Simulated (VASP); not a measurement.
# Si11AsN16 (a cell with a defect) in VASP: a series of runs

Runs on Si11AsN16 (a cell with a defect). Level: PBE. Tasks: single point.

Everything below comes from runs of VASP 6.6.1. Logs are shortened: lines on timing, memory, paths and dates and some standing lists are left out, and cuts for length are marked.

## (1) The cell of the first run

The cell holds a defect, 28 atoms: a = 7.663 Å, b = 7.663 Å, c = 5.852 Å, α = 90.00°, β = 90.00°, γ = 120.00°.

## (2) Single point, PBE

The input, INCAR:

```
ALGO = Normal ; EDIFF = 1E-6
ENCUT = 520 ; GGA = PE
GGA_COMPAT = False ; ISIF = 2
ISMEAR = -1 ; LASPH = True
LCHARG = False ; LREAL = False
LWAVE = False ; NBANDS = 84
NELECT = 128.0 ; NELM = 120
PREC = Accurate ; SIGMA = 0.01
```

The input, KPOINTS:

```
k-points
0
Gamma
  1 1 1
```

The input, POSCAR:

```
Si11AsN16
1.0
    7.6633883346      0.0000000000      0.0000000000
   -3.8316941673      6.6366889768      0.0000000000
    0.0000000000      0.0000000000      5.8522779955
Si N As
11 16 1
Direct
    0.2326072415      0.8255592335      0.3733277129
    0.4096850082      0.2319815633      0.1286373239
    0.8258984703      0.5952294571      0.1285443084
    0.1707457685      0.4119922314      0.3754540865
    0.5946476163      0.7683291566      0.3754651900
    0.7672726591      0.1730089121      0.1276492483
    0.2325467069      0.8255562286      0.8810201240
    0.8309854272      0.6014693461      0.6284991399
    0.1706486627      0.4120810854      0.8770484881
    0.5945706782      0.7683604721      0.8768076318
    0.7705735714      0.1697465703      0.6275729451
    0.3345686497      0.6691371258      0.3739370814
    0.6671155548      0.3337499911      0.1310245798
    0.9712397018      0.6711495422      0.3780700570
    0.3012352548      0.9726725681      0.1275151734
    0.6687766214      0.6985419983      0.1263064049
    0.3272539925      0.3032287878      0.3719264342
    0.0295267185      0.3326653126      0.1262177912
    0.7005601010      0.0293601237      0.3771461648
    0.3345019484      0.6692161971      0.8736926993
    0.6750491446      0.3370749876      0.6311381041
    0.9711110073      0.6711532595      0.8792663422
    0.2997551741      0.9684354525      0.6275973993
    0.6671185423      0.6964681941      0.6263509163
    0.3266491673      0.3028075939      0.8846406039
    0.0308631966      0.3317114035      0.6261121849
    0.7005635103      0.0293826840      0.8773358803
    0.4085196052      0.2366603818      0.6284954878
```

Potentials or basis: VASP PAW PBE potentials, release 64 (Si, N, As).

Started as:

```console
$ cat potpaw_PBE.64/Si/POTCAR potpaw_PBE.64/N/POTCAR potpaw_PBE.64/As/POTCAR > POTCAR
$ mpirun -np 1 vasp_gam > vasp.out
```

OUTCAR:

```text
EDIFF = 1E-6
   ENCUT = 520
   GGA = PE
   ISIF = 2
   ISMEAR = -1
   LASPH = True
   LREAL = False
   NELECT = 128.0
   NELM = 120
   PREC = Accurate

 ion  position               nearest neighbor table
   1  0.233  0.826  0.373-  12 1.73  15 1.74  14 1.74  23 1.76   7 2.88   4 2.96   7 2.97   5 3.02
                             2 3.06   8 3.06   3 3.06
   2  0.410  0.232  0.129-  13 1.72  15 1.73  17 1.75  25 1.76  28 2.93  28 2.93   6 2.99   3 3.01
                             1 3.06   7 3.07   4 3.14
   3  0.826  0.595  0.129-  16 1.74  22 1.75  13 1.75  14 1.75   8 2.93   8 2.93   2 3.01   6 3.04
                             5 3.06   1 3.06   7 3.07  10 3.07
   4  0.171  0.412  0.375-  12 1.73  18 1.74  26 1.74  17 1.77   9 2.92   9 2.94   1 2.96   5 3.02
                            11 3.06   6 3.06   2 3.14
   5  0.595  0.768  0.375-  12 1.74  19 1.74  16 1.74  24 1.75  10 2.92  10 2.93   1 3.02   4 3.02
                            11 3.05   3 3.06   6 3.06   8 3.07
   6  0.767  0.173  0.128-  19 1.74  13 1.75  27 1.75  18 1.75  11 2.93  11 2.93   2 2.99   3 3.04
                             4 3.06   5 3.06   9 3.07  10 3.07
   7  0.233  0.826  0.881-  20 1.73  15 1.74  22 1.74  23 1.76   1 2.88   9 2.96   1 2.97  10 3.02
                             8 3.05   2 3.07   3 3.07
   8  0.831  0.601  0.628-  14 1.74  22 1.74  24 1.74  21 1.76   3 2.93   3 2.93   7 3.05  10 3.06
                             1 3.06   5 3.07  11 3.10
   9  0.171  0.412  0.877-  20 1.73  18 1.73  26 1.74  25 1.77   4 2.92   4 2.94   7 2.96  10 3.02
                            11 3.05   6 3.07
  10  0.595  0.768  0.877-  20 1.74  27 1.74  16 1.75  24 1.75   5 2.92   5 2.93   7 3.02   9 3.02
                            11 3.04   8 3.06   6 3.07   3 3.07
  11  0.771  0.170  0.628-  27 1.73  19 1.74  26 1.74  21 1.77   6 2.93   6 2.93  10 3.04   9 3.05
                             5 3.05   4 3.06   8 3.10
  12  0.335  0.669  0.374-   1 1.73   4 1.73   5 1.74
  13  0.667  0.334  0.131-   2 1.72   6 1.75   3 1.75
  14  0.971  0.671  0.378-   8 1.74   1 1.74   3 1.75
  15  0.301  0.973  0.128-   2 1.73   1 1.74   7 1.74
  16  0.669  0.699  0.126-   3 1.74   5 1.74  10 1.75
  17  0.327  0.303  0.372-   2 1.75   4 1.77  28 1.79
[... 8 lines left out ...]
  26  0.031  0.332  0.626-   4 1.74   9 1.74  11 1.74
  27  0.701  0.029  0.877-  11 1.73  10 1.74   6 1.75
  28  0.409  0.237  0.628-  21 1.79  23 1.79  25 1.79  17 1.79   2 2.93   2 2.93

  LATTYP: Found a hexagonal cell.
 ALAT       =     7.6633883346
 C/A-ratio  =     0.7636671587

  Lattice vectors:

 A1 = (   7.6633883346,   0.0000000000,   0.0000000000)
 A2 = (  -3.8316941673,   6.6366889768,   0.0000000000)
 A3 = (   0.0000000000,   0.0000000000,   5.8522779955)

Analysis of symmetry for initial positions (statically):
=====================================================================
 Subroutine PRICEL returns:
 Original cell was already a primitive cell.

 Routine SETGRP: Setting up the symmetry group for a
 hexagonal supercell.

 Subroutine GETGRP returns: Found  1 space group operations
 (whereof  1 operations were pure point group operations)
 out of a pool of 24 trial point group operations.

The static configuration has the point symmetry C_1 .

Analysis of symmetry for dynamics (positions and initial velocities):
=====================================================================
 Subroutine PRICEL returns:
 Original cell was already a primitive cell.

 Routine SETGRP: Setting up the symmetry group for a
 hexagonal supercell.

 Subroutine GETGRP returns: Found  1 space group operations
 (whereof  1 operations were pure point group operations)
 out of a pool of 24 trial point group operations.

The dynamic configuration has the point symmetry C_1 .

 Subroutine INISYM returns: Found  1 space group operations
 (whereof  1 operations are pure point group operations),
 and found     1 'primitive' translations

----------------------------------------------------------------------------------------

                                     Primitive cell

  volume of cell :     297.6441

  direct lattice vectors                    reciprocal lattice vectors
     7.663388335  0.000000000  0.000000000     0.130490581  0.075338772  0.000000000
    -3.831694167  6.636688977  0.000000000     0.000000000  0.150677545  0.000000000
     0.000000000  0.000000000  5.852277995     0.000000000  0.000000000  0.170873633

  length of vectors
     7.663388335  7.663388335  5.852277995     0.150677545  0.150677545  0.170873633

  position of ions in fractional coordinates (direct lattice)
     0.232607241  0.825559234  0.373327713
     0.409685008  0.231981563  0.128637324
     0.825898470  0.595229457  0.128544308
     0.170745768  0.411992231  0.375454086
     0.594647616  0.768329157  0.375465190
     0.767272659  0.173008912  0.127649248
[... 20 lines left out ...]
     0.700563510  0.029382684  0.877335880
     0.408519605  0.236660382  0.628495488

  ion indices of the primitive-cell ions
   primitive index   ion index
                 1           1
                 2           2
                 3           3
                 4           4
                 5           5
                 6           6
[... 20 lines left out ...]
                27          27
                28          28

----------------------------------------------------------------------------------------

 KPOINTS: k-points

Automatic generation of k-mesh.
 Grid dimensions read from file:
 generate k-points for:    1    1    1

 Generating k-lattice:

  Cartesian coordinates                     Fractional coordinates (reciprocal lattice)
     0.130490581  0.075338772  0.000000000     1.000000000 -0.000000000  0.000000000
     0.000000000  0.150677545  0.000000000     0.000000000  1.000000000  0.000000000
     0.000000000  0.000000000  0.170873633     0.000000000  0.000000000  1.000000000

  Length of vectors
     0.150677545  0.150677545  0.170873633

  Shift w.r.t. Gamma in fractional coordinates (k-lattice)
     0.000000000  0.000000000  0.000000000

 Subroutine IBZKPT returns following result:
 ===========================================

 Found      1 irreducible k-points:

 Following reciprocal coordinates:
            Coordinates               Weight
  0.000000  0.000000  0.000000      1.000000
   k-points           NKPTS =      1   k-points in BZ     NKDIM =      1   number of bands    NBANDS=     84
   number of dos      NEDOS =    301   number of ions     NIONS =     28
   total plane-waves  NPLWV = 172800
   dimension x,y,z NGX =    60 NGY =   60 NGZ =   48
   dimension x,y,z NGXF=   120 NGYF=  120 NGZF=   96
   ions per type =              11  16   1
   NGX,Y,Z   is equivalent  to a cutoff of  13.02, 13.02, 13.64 a.u.
   NGXF,Y,Z  is equivalent  to a cutoff of  26.03, 26.03, 27.27 a.u.
 SYSTEM =  unknown system
   PREC   = accura    normal or accurate (medium, high low for compatibility)
   ISTART =      0    job   : 0-new  1-cont  2-samecut
   ICHARG =      2    charge: 1-file 2-atom 10-const
   ISPIN  =      1    spin polarized calculation?
   LNONCOLLINEAR =      F non collinear calculations
   LSORBIT =      F    spin-orbit coupling
   LASPH  =      T    aspherical Exc in radial PAW
   ENCUT  =  520.0 eV  38.22 Ry    6.18 a.u.  14.25 14.25 10.88*2*pi/ulx,y,z
   NELM   =    120;   NELMIN=  2; NELMDL= -5     # of ELM steps
   EDIFF  = 0.1E-05   stopping-criterion for ELM
   LREAL  =      F    real-space projection
   EDIFFG = 0.1E-04   stopping-criterion for IOM
   NSW    =      0    number of steps for IOM
   IBRION =     -1    ionic relax: 0-MD 1-quasi-New 2-CG
   NFREE  =      0    steps in history (QN), initial steepest desc. (CG)
   ISIF   =      2    stress and relaxation
   ISYM   =      2    0-nonsym 1-usesym 2-fastsym
   POTIM  = 0.5000    time-step for ionic-motion
   TEBEG  =    0.0;   TEEND  =   0.0 temperature during run
   PSTRESS=    0.0 pullay stress
   NELECT =     128.0000    total number of electrons
   NUPDOWN=      -1.0000    fix difference up-down
   EMIN   =  10.00;   EMAX   =-10.00  energy-range for DOS
   EFERMI =   0.00;   METHOD = LEGACY
   ISMEAR =    -1;   SIGMA  =   0.01  broadening in eV -4-tet -1-fermi 0-gaus
   EFERMI_NEDOS =   21; number of points for ismear=-14 and -15
   IALGO  =     38    algorithm
   IMIX   =      4    mixing-type and parameters
     AMIX     =   0.40;   BMIX     =  1.00
     AMIX_MAG =   1.60;   BMIX_MAG =  1.00
  volume/ion in A,a.u.               =      10.63        71.74
  Fermi-wavevector in a.u.,A,eV,Ry     =   1.235698  2.335131 20.775416  1.526950
  Thomas-Fermi vector in A             =   2.370337
   LORBIT       =      0    0 simple, 1 ext, 2 COOP (PROOUT), +10 PAW based schemes
   GGA     = PE    functional components
   LHFCALC =     F    Hartree Fock is set to
   AEXX    =    0.0000 exact exchange contribution
   IVDW    =     0    specifies the selected vdW correction
   LEPSILON=     F    determine dielectric tensor
   LRPA    =     F    only Hartree local field effects (RPA)
 non-spin polarized calculation
  energy-cutoff  :      520.00
  volume of cell :      297.64
 maximum number of plane-waves:      3980
 NGX is ok and might be reduce to    60
   NGX = 29   NGY = 29   NGZ = 21

 number of electron     127.9999998 magnetization

 Free energy of the ion-electron system (eV)
  ---------------------------------------------------
  ext. energy  EPLUGINS =         0.00000000
  ---------------------------------------------------
  free energy    TOTEN  =      -226.98957971 eV

  energy without entropy =     -226.98957971  energy(sigma->0) =     -226.98957971

 E-fermi :   6.7340     XC(G=0): -10.6800

 val. band max:        6.4612021655   @ k =   0.0000   0.0000   0.0000
 cond. band min:       9.4866786473   @ k =   0.0000   0.0000   0.0000
 fundamental gap:      3.0254764819
 Fermi energy:         6.7340377489

 k-point     1 :       0.0000    0.0000    0.0000
  band No.  band energies     occupation
      1     -12.0640      2.00000
      2     -10.5828      2.00000
      3     -10.0650      2.00000
      4      -9.7320      2.00000
      5      -9.4248      2.00000
      6      -9.2951      2.00000
[... 68 lines left out ...]
     75      12.2374      0.00000
     76      12.8407      0.00000
 [bands above 76 left out]

------------------------ aborting loop because EDIFF is reached ----------------------------------------

  FORCE on cell =-STRESS in cart. coord.  units (eV):
  Direction    XX          YY          ZZ          XY          YZ          ZX
  --------------------------------------------------------------------------------------
  -------------------------------------------------------------------------------------
  Total      -16.0603190    -14.2342542     11.9035645     -0.1421268     -0.1794551     -0.2275115
  in kB      -86.4504985    -76.6210418     64.0752580     -0.7650492     -0.9659824     -1.2246634
  external PRESSURE =     -32.9987608 kB  Pullay stress =       0.0000000 kB

 VOLUME and BASIS-vectors are now :
 -----------------------------------------------------------------------------
  energy-cutoff  :      520.00
  volume of cell :      297.64
      direct lattice vectors                 reciprocal lattice vectors
     7.663388335  0.000000000  0.000000000     0.130490581  0.075338772  0.000000000
    -3.831694167  6.636688977  0.000000000     0.000000000  0.150677545  0.000000000
     0.000000000  0.000000000  5.852277995     0.000000000  0.000000000  0.170873633

 POSITION                                       TOTAL-FORCE (eV/Angst)
 -----------------------------------------------------------------------------------
     -1.38073      5.47898      2.18482        -0.160201      0.147610      0.025589
      2.25069      1.53959      0.75282        -0.500475      0.264470     -0.045600
      4.04844      3.95035      0.75228         0.264468      0.170001      0.000557
     -0.27014      2.73426      2.19726        -0.092640     -0.237650      0.004112
      1.61301      5.09916      2.19733         0.281968     -0.201322      0.026660
      5.21699      1.14821      0.74704         0.152256     -0.198723     -0.043091
[... 20 lines left out ...]
      5.25610      0.19500      5.13441         0.031821      0.581217      0.009775
      2.22383      1.57064      3.67813        -0.239868      0.096691     -0.011750
 -----------------------------------------------------------------------------------
    total drift:                               -0.000221      0.000458      0.000764

  FREE ENERGIE OF THE ION-ELECTRON SYSTEM (eV)
  ---------------------------------------------------
  free  energy   TOTEN  =      -226.9895797052 eV

  energy  without entropy=     -226.9895797052  energy(sigma->0) =     -226.98957971
```

It took 33 s on 1 thread of Intel Xeon 6975P-C (Granite Rapids), shared host; peak memory 0.42 GiB.

Results:

```
Free energy   : -226.9896 eV
Largest force : 0.644 eV/Å
```

Forces in eV/Å, atoms in the order of the input:
```
Si  -0.160  0.148  0.026
Si  -0.500  0.264 -0.046
Si   0.264  0.170  0.001
Si  -0.093 -0.238  0.004
Si   0.282 -0.201  0.027
Si   0.152 -0.199 -0.043
Si  -0.166  0.154  0.054
Si   0.239  0.215 -0.003
Si  -0.088 -0.253  0.002
Si   0.294 -0.201  0.022
Si   0.191 -0.216 -0.043
N   -0.030  0.038  0.088
N    0.048 -0.017 -0.098
N   -0.388 -0.074 -0.052
N   -0.010 -0.595 -0.036
N   -0.420  0.319  0.023
N    0.185 -0.261  0.047
N    0.394  0.161  0.045
N    0.034  0.578  0.077
N   -0.026  0.033  0.111
N    0.263  0.073 -0.093
N   -0.371 -0.073 -0.061
N   -0.044 -0.641 -0.049
N   -0.398  0.303  0.024
N    0.217 -0.258 -0.083
N    0.341  0.091  0.059
N    0.032  0.581  0.010
As  -0.240  0.097 -0.012
```

Caveat: the k points lie up to 1.07 Å⁻¹ apart, too coarse for converged energies, forces and pressures; the cell carries a net charge on a neutralising background, which shifts energy and pressure; the cell is charged against a uniform background, so pressure and absolute levels hang on convention.

## (3) Single point, PBE

The input, INCAR:

```
  PREC = Accurate
  ENCUT = 520
  EDIFF = 1E-6
  ISMEAR = 0
  SIGMA = 0.01
  LREAL = F
  LASPH = T
  NELM = 120
  ALGO = Normal
  ISIF = 2
  LWAVE = F
  LCHARG = F
  GGA = PE
  NBANDS = 84
  NELECT = 128.0
  GGA_COMPAT = F
```

The input, KPOINTS:

```
Automatic mesh
0
Gamma
  1 1 1
  0.25 0.25 0.25
```

Edit POSCAR of step 2 so:

```diff
@@ -2,5 +2,5 @@
 1.0
-    7.6633883346      0.0000000000      0.0000000000
-   -3.8316941673      6.6366889768      0.0000000000
-    0.0000000000      0.0000000000      5.8522779955
+    7.6633883300      0.0000000000      0.0000000000
+   -3.8316941700      6.6366889800      0.0000000000
+    0.0000000000      0.0000000000      5.8522780000
 Si N As
```

Potentials or basis: VASP PAW PBE potentials, release 64 (Si, N, As).

Started as:

```console
$ cat potpaw_PBE.64/Si/POTCAR potpaw_PBE.64/N/POTCAR potpaw_PBE.64/As/POTCAR > POTCAR
$ mpirun -np 1 vasp_std > vasp.out
```

OUTCAR:

```text
PREC = Accurate
   ENCUT = 520
   EDIFF = 1E-6
   ISMEAR = 0
   LREAL = F
   LASPH = T
   NELM = 120
   ISIF = 2
   GGA = PE
   NELECT = 128.0

 ion  position               nearest neighbor table
   1  0.233  0.826  0.373-  12 1.73  15 1.74  14 1.74  23 1.76   7 2.88   4 2.96   7 2.97   5 3.02
                             2 3.06   8 3.06   3 3.06
   2  0.410  0.232  0.129-  13 1.72  15 1.73  17 1.75  25 1.76  28 2.93  28 2.93   6 2.99   3 3.01
                             1 3.06   7 3.07   4 3.14
   3  0.826  0.595  0.129-  16 1.74  22 1.75  13 1.75  14 1.75   8 2.93   8 2.93   2 3.01   6 3.04
                             5 3.06   1 3.06   7 3.07  10 3.07
[... 741 lines left out ...]
  in kB      -35.9484927    -27.8755077    -40.6786742     -1.5906433     -0.9413591     -1.2933162
  external PRESSURE =     -34.8342249 kB  Pullay stress =       0.0000000 kB

 VOLUME and BASIS-vectors are now :
 -----------------------------------------------------------------------------
  energy-cutoff  :      520.00
  volume of cell :      297.64
      direct lattice vectors                 reciprocal lattice vectors
     7.663388330  0.000000000  0.000000000     0.130490582  0.075338772  0.000000000
    -3.831694170  6.636688980  0.000000000     0.000000000  0.150677545  0.000000000
     0.000000000  0.000000000  5.852278000     0.000000000  0.000000000  0.170873632

 POSITION                                       TOTAL-FORCE (eV/Angst)
 -----------------------------------------------------------------------------------
     -1.38073      5.47898      2.18482        -0.100846     -0.104628      0.051896
      2.25069      1.53959      0.75282        -0.043519      0.088107     -0.048828
      4.04844      3.95035      0.75228         0.034474     -0.024236      0.001676
     -0.27014      2.73426      2.19726        -0.042294      0.022179      0.014181
      1.61301      5.09916      2.19733         0.024022     -0.091522      0.026245
      5.21699      1.14821      0.74704         0.100823      0.101968     -0.043123
[... 20 lines left out ...]
      5.25610      0.19500      5.13441        -0.030013      0.088741      0.036455
      2.22383      1.57064      3.67813        -0.074812      0.136222     -0.013800
 -----------------------------------------------------------------------------------
    total drift:                               -0.000386      0.000420      0.000686

  FREE ENERGIE OF THE ION-ELECTRON SYSTEM (eV)
  ---------------------------------------------------
  free  energy   TOTEN  =      -231.8488468187 eV

  energy  without entropy=     -231.8488468187  energy(sigma->0) =     -231.84884682
```

Wall time 2.2 min (1 thread of Intel Xeon 6975P-C (Granite Rapids), shared host); peak memory 0.45 GiB.

What came out:

```yaml
Free_energy: -231.8488 eV
Largest_force: 0.308 eV/Å
```

Forces on the atoms (eV/Å):
```
Si  -0.101 -0.105  0.052
Si  -0.044  0.088 -0.049
Si   0.034 -0.024  0.002
Si  -0.042  0.022  0.014
Si   0.024 -0.092  0.026
Si   0.101  0.102 -0.043
Si  -0.108 -0.100  0.029
Si   0.033 -0.026 -0.001
Si  -0.037  0.010 -0.009
Si   0.036 -0.093  0.021
Si   0.092  0.119 -0.042
N   -0.014 -0.007  0.087
N    0.021  0.002 -0.086
N    0.080  0.103 -0.074
N    0.028 -0.078 -0.031
N   -0.027  0.018  0.023
N   -0.058  0.024 -0.131
N   -0.096 -0.094  0.045
N   -0.028  0.085  0.041
N   -0.010 -0.016  0.085
N    0.193  0.052 -0.080
N    0.098  0.105 -0.039
N    0.077 -0.294 -0.045
N   -0.040  0.023  0.025
N   -0.020  0.037  0.103
N   -0.088 -0.086  0.055
N   -0.030  0.089  0.036
As  -0.075  0.136 -0.014
```

Caveat: the cell carries a net charge on a neutralising background, which shifts energy and pressure; the cell is charged against a uniform background, so pressure and absolute levels hang on convention.
